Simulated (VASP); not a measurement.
# Li2Mg (P-3m1) in VASP: a series of runs

The runs below take Li2Mg through single point, relaxation of volume and atoms at fixed shape, with PBEsol.

Everything below comes from runs of VASP 6.6.1. Logs are shortened: lines on timing, memory, paths and dates and some standing lists are left out, and cuts for length are marked.

**1. The cell of the first run**

Symmetry: P-3m1, No. 164, trigonal system. The conventional cell has a = 3.102 Å, b = 3.102 Å, c = 15.101 Å, α = 90.00°, β = 90.00°, γ = 120.00°. Li (site symmetry 3m) has 12 Li at 3.06 to 3.10 Å within 4.0 Å. Within 4.0 Å of Li (site symmetry 3m) lie 3 Mg at 3.04 Å and 9 Li at 3.06 to 3.10 Å. Mg (site symmetry 3m) has 3 Li at 3.04 Å and 9 Mg at 3.10 to 3.24 Å within 4.0 Å.

**2. Single point, PBEsol**

INCAR reads:

```
PREC = Accurate
ENCUT = 520
EDIFF = 1E-7
ISMEAR = 1
SIGMA = 0.1
LREAL = False
LASPH = True
NELM = 100
ALGO = Normal
ISIF = 2
LWAVE = False
LCHARG = False
GGA = PS
NBANDS = 17
```

KPOINTS reads:

```
Automatic mesh
0
Gamma
  9 9 2
```

POSCAR reads:

```
Li2Mg
1.0
    3.1016635454     -0.0000002877      0.0000000000
   -1.5508315235      2.6861195682      0.0000000000
    0.0000000000      0.0000000000     15.1007545036
Li Mg
4 2
Direct
    0.3333333333      0.6666666667      0.9162677783
    0.6666666667      0.3333333333      0.7520746644
    0.3333333333      0.6666666667      0.2479253356
    0.6666666667      0.3333333333      0.0837322217
    0.3333333333      0.6666666667      0.5893963834
    0.6666666667      0.3333333333      0.4106036166
```

Potentials or basis: VASP PAW PBE potentials, release 64 (Li_sv, Mg).

Started as:

```console
$ cat potpaw_PBE.64/Li_sv/POTCAR potpaw_PBE.64/Mg/POTCAR > POTCAR
$ mpirun -np 1 vasp_std > vasp.out
```

OUTCAR:

```text
PREC = Accurate
   ENCUT = 520
   EDIFF = 1E-7
   ISMEAR = 1
   LREAL = False
   LASPH = True
   NELM = 100
   ISIF = 2
   GGA = PS

 ion  position               nearest neighbor table
   1  0.333  0.667  0.916-
   2  0.667  0.333  0.752-   5 3.04   5 3.04   5 3.04
   3  0.333  0.667  0.248-   6 3.04   6 3.04   6 3.04
   4  0.667  0.333  0.084-
   5  0.333  0.667  0.589-   2 3.04   2 3.04   2 3.04   6 3.24   6 3.24   6 3.24
   6  0.667  0.333  0.411-   3 3.04   3 3.04   3 3.04   5 3.24   5 3.24   5 3.24

  LATTYP: Found a hexagonal cell.
 ALAT       =     3.1016635454
 C/A-ratio  =     4.8685985061

  Lattice vectors:

 A1 = (   3.1016635454,  -0.0000002877,   0.0000000000)
 A2 = (  -1.5508315235,   2.6861195682,   0.0000000000)
 A3 = (   0.0000000000,   0.0000000000,  15.1007545036)

Analysis of symmetry for initial positions (statically):
=====================================================================
 Subroutine PRICEL returns:
 Original cell was already a primitive cell.

 Routine SETGRP: Setting up the symmetry group for a
 hexagonal supercell.

 Subroutine GETGRP returns: Found 12 space group operations
 (whereof 12 operations were pure point group operations)
 out of a pool of 24 trial point group operations.

The static configuration has the point symmetry D_3d.

Analysis of symmetry for dynamics (positions and initial velocities):
=====================================================================
 Subroutine PRICEL returns:
 Original cell was already a primitive cell.

 Routine SETGRP: Setting up the symmetry group for a
 hexagonal supercell.

 Subroutine GETGRP returns: Found 12 space group operations
 (whereof 12 operations were pure point group operations)
 out of a pool of 24 trial point group operations.

The dynamic configuration has the point symmetry D_3d.

 Subroutine INISYM returns: Found 12 space group operations
 (whereof 12 operations are pure point group operations),
 and found     1 'primitive' translations

----------------------------------------------------------------------------------------

                                     Primitive cell

[... 96 lines left out ...]
   NELM   =    100;   NELMIN=  2; NELMDL= -5     # of ELM steps
   EDIFF  = 0.1E-06   stopping-criterion for ELM
   LREAL  =      F    real-space projection
   EDIFFG = 0.1E-05   stopping-criterion for IOM
   NSW    =      0    number of steps for IOM
   IBRION =     -1    ionic relax: 0-MD 1-quasi-New 2-CG
   NFREE  =      0    steps in history (QN), initial steepest desc. (CG)
   ISIF   =      2    stress and relaxation
   ISYM   =      2    0-nonsym 1-usesym 2-fastsym
   POTIM  = 0.5000    time-step for ionic-motion
   TEBEG  =    0.0;   TEEND  =   0.0 temperature during run
   PSTRESS=    0.0 pullay stress
   NELECT =      16.0000    total number of electrons
   NUPDOWN=      -1.0000    fix difference up-down
   EMIN   =  10.00;   EMAX   =-10.00  energy-range for DOS
   EFERMI =   0.00;   METHOD = LEGACY
   ISMEAR =     1;   SIGMA  =   0.10  broadening in eV -4-tet -1-fermi 0-gaus
   EFERMI_NEDOS =   21; number of points for ismear=-14 and -15
   IALGO  =     38    algorithm
   IMIX   =      4    mixing-type and parameters
     AMIX     =   0.40;   BMIX     =  1.00
     AMIX_MAG =   1.60;   BMIX_MAG =  1.00
  volume/ion in A,a.u.               =      20.97       141.50
  Fermi-wavevector in a.u.,A,eV,Ry     =   0.823269  1.555753  9.221653  0.677772
  Thomas-Fermi vector in A             =   1.934750
   LORBIT       =      0    0 simple, 1 ext, 2 COOP (PROOUT), +10 PAW based schemes
   GGA     = PS    functional components
   LHFCALC =     F    Hartree Fock is set to
   AEXX    =    0.0000 exact exchange contribution
   IVDW    =     0    specifies the selected vdW correction
   LEPSILON=     F    determine dielectric tensor
   LRPA    =     F    only Hartree local field effects (RPA)
 non-spin polarized calculation
 Methfessel and Paxton  Order N= 1 SIGMA  =   0.10
  energy-cutoff  :      520.00
  volume of cell :      125.81
 maximum number of plane-waves:      3408
 NGX is ok and might be reduce to    24
   NGX = 11   NGY = 11   NGZ = 57

 number of electron      15.9999973 magnetization

 Free energy of the ion-electron system (eV)
  ---------------------------------------------------
  ext. energy  EPLUGINS =         0.00000000
  ---------------------------------------------------
  free energy    TOTEN  =       -11.38883337 eV

  energy without entropy =      -11.38824512  energy(sigma->0) =      -11.38863729

 E-fermi :   1.4355     XC(G=0):  -7.5879

 val. band max:        1.4332147353   @ k =   0.4444   0.1111   0.0000
 cond. band min:       1.4422447007   @ k =   0.2222   0.2222   0.0000
 fundamental gap:      0.0090299654
 Fermi energy:         1.4355453707

 k-point     1 :       0.0000    0.0000    0.0000
  band No.  band energies     occupation
      1     -44.6463      2.00000
      2     -44.6382      2.00000
      3     -44.4436      2.00000
      4     -44.4435      2.00000
      5      -5.0473      2.00000
      6      -3.3291      2.00000
[... 457 lines left out ...]
      4     -44.4314      2.00000
      5       1.3858      1.73685
      6       1.5655     -0.06937
[... 9 lines left out ...]
     16       4.9410      0.00000
     17       5.8771      0.00000

------------------------ aborting loop because EDIFF is reached ----------------------------------------

  FORCE on cell =-STRESS in cart. coord.  units (eV):
  Direction    XX          YY          ZZ          XY          YZ          ZX
  --------------------------------------------------------------------------------------
  -------------------------------------------------------------------------------------
  Total       -0.0899373     -0.0899373     -0.0204872     -0.0000000      0.0000000      0.0000000
  in kB       -1.1453332     -1.1453332     -0.2609007     -0.0000000      0.0000000      0.0000000
  external PRESSURE =      -0.8505224 kB  Pullay stress =       0.0000000 kB

 VOLUME and BASIS-vectors are now :
 -----------------------------------------------------------------------------
  energy-cutoff  :      520.00
  volume of cell :      125.81
      direct lattice vectors                 reciprocal lattice vectors
     3.101663545 -0.000000288  0.000000000     0.322407650  0.186142103  0.000000000
    -1.550831524  2.686119568  0.000000000     0.000000035  0.372284267  0.000000000
     0.000000000  0.000000000 15.100754504     0.000000000  0.000000000  0.066221857

 POSITION                                       TOTAL-FORCE (eV/Angst)
 -----------------------------------------------------------------------------------
      0.00000      1.79075     13.83633        -0.000000      0.000000     -0.001248
      1.55083      0.89537     11.35689         0.000000     -0.000000     -0.004005
      0.00000      1.79075      3.74386         0.000000     -0.000000      0.004005
      1.55083      0.89537      1.26442         0.000000     -0.000000      0.001248
      0.00000      1.79075      8.90033         0.000000     -0.000000     -0.007311
      1.55083      0.89537      6.20042         0.000000     -0.000000      0.007311
 -----------------------------------------------------------------------------------
    total drift:                                0.000000      0.000000      0.000000

  FREE ENERGIE OF THE ION-ELECTRON SYSTEM (eV)
  ---------------------------------------------------
  free  energy   TOTEN  =       -11.3888333728 eV

  energy  without entropy=      -11.3882451198  energy(sigma->0) =      -11.38863729
```

Wall time 54 s (1 thread of Intel Xeon 8259CL, shared host); peak memory 0.25 GiB.

Results:

```
Free energy            : -11.3888 eV
Largest force          : 0.007 eV/Å
Band gap on the k mesh : zero (bands 8 and 9 overlap by 3.42 eV)
```

Forces on the atoms (eV/Å):
```
Li   0.000  0.000 -0.001
Li   0.000  0.000 -0.004
Li   0.000  0.000  0.004
Li   0.000  0.000  0.001
Mg   0.000  0.000 -0.007
Mg   0.000  0.000  0.007
```

Caveat: the cutoff is under 1.25 times the usual one of these potentials, so pressure, stress and relaxed cells hold a basis-set (Pulay) error; the PAW data sets were made with another functional, which shifts forces and pressure a little.

**3. Relaxation of volume and atoms at fixed shape, PBEsol**

This run uses another cell than the first one, of 21.18 Å³/atom.

INCAR reads:

```
  PREC = Accurate
  ENCUT = 600
  EDIFF = 1E-6
  ISMEAR = 1
  SIGMA = 0.1
  LREAL = F
  LASPH = T
  NELM = 60
  ALGO = Normal
  ISIF = 8
  LWAVE = F
  LCHARG = F
  GGA = PS
  IBRION = 2
  NSW = 80
  EDIFFG = -0.03
```

KPOINTS is that of step 2.

POSCAR reads:

```
Li2Mg
1.0
    3.1118950000      0.0000000000      0.0000000000
   -1.5559470000      2.6949800000      0.0000000000
    0.0000000000      0.0000000000     15.1505670000
Li Mg
4 2
Direct
    0.3333333333      0.6666666667      0.9162520000
    0.6666666667      0.3333333333      0.7515150000
    0.3333333333      0.6666666667      0.2484850000
    0.6666666667      0.3333333333      0.0837480000
    0.3333333333      0.6666666667      0.5868170000
    0.6666666667      0.3333333333      0.4131830000
```

Potentials or basis: VASP PAW PBE potentials, release 64 (Li_sv, Mg).

Started as:

```console
$ cat potpaw_PBE.64/Li_sv/POTCAR potpaw_PBE.64/Mg/POTCAR > POTCAR
$ mpirun -np 1 vasp_std > vasp.out
```

It took 3.6 min on 1 thread of Intel Xeon 8259CL, shared host; peak memory 0.34 GiB.

The run converged. Its results:

```yaml
Free_energy: -11.3916 eV
Relaxed_volume: 20.83 Å³/atom
Relaxed_cell: a = 3.095 Å, b = 3.095 Å, c = 15.067 Å, α = 90.00°, β = 90.00°, γ = 120.00°
Space_group_after_relaxing_to_0.1_Å: P-3m1 (No. 164)
Energy_gained_by_relaxing: 0.9 meV/atom
Ionic_steps: 5
Pressure_after_relaxing: 0.1 GPa
Largest_force_after_relaxing: 0.024 eV/Å
Band_gap_on_the_k_mesh: zero (bands 8 and 9 overlap by 3.44 eV)
```

Forces in eV/Å, atoms in the order of the input:
```
Li   0.000  0.000 -0.006
Li   0.000  0.000  0.013
Li   0.000  0.000 -0.013
Li   0.000  0.000  0.006
Mg   0.000  0.000  0.024
Mg   0.000  0.000 -0.024
```

Stress tensor (GPa, compression positive):
```
0.02 0.00 0.00
0.00 0.02 0.00
0.00 0.00 0.15
```

The path:
| step | energy change (eV) | largest force (eV/Å) | pressure (GPa) | volume (Å³) |
| --- | --- | --- | --- | --- |
| 1 | 0.0000 | 0.1222 | -0.26 | 127.06 |
| 2 | -0.0022 | 0.1026 | -0.16 | 126.44 |
| 3 | -0.0050 | 0.0395 | 0.14 | 124.59 |
| 4 | -0.0050 | 0.0428 | 0.12 | 124.68 |
| 5 | -0.0055 | 0.0237 | 0.06 | 124.97 |

Final structure:
```
CELL_PARAMETERS angstrom
3.09477 0.00000 0.00000
-1.54739 2.68015 0.00000
0.00000 0.00000 15.06721
ATOMIC_POSITIONS crystal
Li 0.33333 0.66667 0.91616
Li 0.66667 0.33333 0.75112
Li 0.33333 0.66667 0.24888
Li 0.66667 0.33333 0.08384
Mg 0.33333 0.66667 0.58862
Mg 0.66667 0.33333 0.41138
```

Levels at points of the mesh, in eV from the Fermi level:
```csv
k point,band 4,band 5,band 6,band 7,band 8,band 9,band 10,band 11,band 12
"(0.00, 0.00, 0.00)",-45.87,-6.53,-4.77,-3.45,-2.38,-2.34,-0.52,1.26,4.69
"(0.00, 0.00, 0.50)",-45.87,-6.53,-4.78,-3.28,-2.98,-1.47,-1.16,1.82,3.38
```

Caveat: the cutoff is under 1.25 times the usual one of these potentials, so pressure, stress and relaxed cells hold a basis-set (Pulay) error; the PAW data sets were made with another functional, which shifts forces and pressure a little.

The gap in the log of VASP goes by the Fermi energy; the results here count the filled bands.